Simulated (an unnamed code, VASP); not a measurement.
**TaWC2: VASP beside the unnamed code**

Contents of INCAR:

```
SYSTEM = TaWC2
PREC = Accurate
ENCUT = 520
EDIFF = 1E-7
ISMEAR = -1
SIGMA = 0.05
LREAL = .False.
LASPH = .True.
NELM = 80
ALGO = Normal
ISIF = 2
LWAVE = .False.
LCHARG = .False.
GGA = PS
NBANDS = 24
```

Contents of KPOINTS:

```
Automatic mesh
0
Gamma
  10 10 10
  0 0 0
```

File POSCAR:

```
TaWC2
1.0
    1.5718551461      0.9075109917      5.1016196719
   -1.5718551461      0.9075109917      5.1016196719
    0.0000000000     -1.8150219835      5.1016196719
W Ta C
1 1 2
Direct
   -0.0028920000     -0.0122870000      0.0150520000
    0.5183300000      0.4893990000      0.4874200000
    0.2571910000      0.2446260000      0.2490950000
    0.7336520000      0.7508970000      0.7564440000
```

input.yaml

```yaml
crystal:
  lattice:
    - [1.5718551461, 0.9075109917, 5.1016196719]
    - [-1.5718551461, 0.9075109917, 5.1016196719]
    - [0.0, -1.8150219835, 5.1016196719]
  atoms:
    - { symbol: W, position: [-0.002892, -0.012287, 0.015052] }
    - { symbol: Ta, position: [0.51833, 0.489399, 0.48742] }
    - { symbol: C, position: [0.257191, 0.244626, 0.249095] }
    - { symbol: C, position: [0.733652, 0.750897, 0.756444] }
hamiltonian:
  xc: pbesol
  pseudopotentials: { kind: paw }
kpoints:
  mp_grid: { grid: [10, 10, 10] }
scf:
  occupations: { method: fermi_dirac, width: 0.05 }
output:
  forces: true
  stress: true
  eigenvalues: true
  write_density: true
  write_potential: true
  elf: true
  volumetric_format: npy
```

Change from the starting cell: atoms moved at random, drawn with an rms of 0.05 Å.

Alike in both runs: task single point; functional PBEsol; k mesh 10 × 10 × 10; occupations fermi-dirac, width 0.05 eV; no spin polarisation.

```csv
,VASP,unnamed code
version,VASP 6.6.1,unnamed code
potentials or method,"VASP PAW PBE potentials, release 64 (W_sv, Ta_pv, C)",unnamed-code PAW
plane-wave cutoff (eV),520,420
valence electrons in the cell,33,35
```

```tsv
	VASP	unnamed code	unnamed code less VASP
gap on the k mesh at the Fermi level (eV)	none	none	-
pressure (GPa)	-9.4	-10.3	-0.86
largest component of the traceless stress (GPa)	0.29	0.27	-0.024
rms of the force components (eV/Å)	0.266	0.265	-0.0008
```

Atom by atom the forces differ by 0.004 eV/Å (rms over components). A gap of «none» marks a metal or a gap that the smearing closes. The two sets of potentials don't hold the same shells in valence.

Caveats: the PAW data sets were made with another functional, which shifts forces and pressure a little (VASP); the pressure holds a Pulay correction of +0.3 GPa for the finite cutoff (unnamed code); the PAW data sets come from PBE, with cores solved anew for the run's functional, which leaves a small shift of forces and pressure (unnamed code). Spin-orbit coupling is left out, which matters for the levels of Ta, W.

How long it took:

|  | VASP | unnamed code |
| --- | --- | --- |
| wall time | not given | 34 s |
| run on | 1 core | 1 thread |
| processor | Intel Xeon 6975P-C (Granite Rapids) | Intel Xeon at 2.3 GHz |
| launch command | `mpirun -np 1 vasp_std > vasp.out` | `dft run input.yaml --threads 1 --pin off --max-ram 3584MiB --backend cpu --events-out ev --progress --plain --runs-dir out` |

Each run was timed once on a shared host, so it is rough. A time includes anything else that the run computed. The unnamed code was a development build.
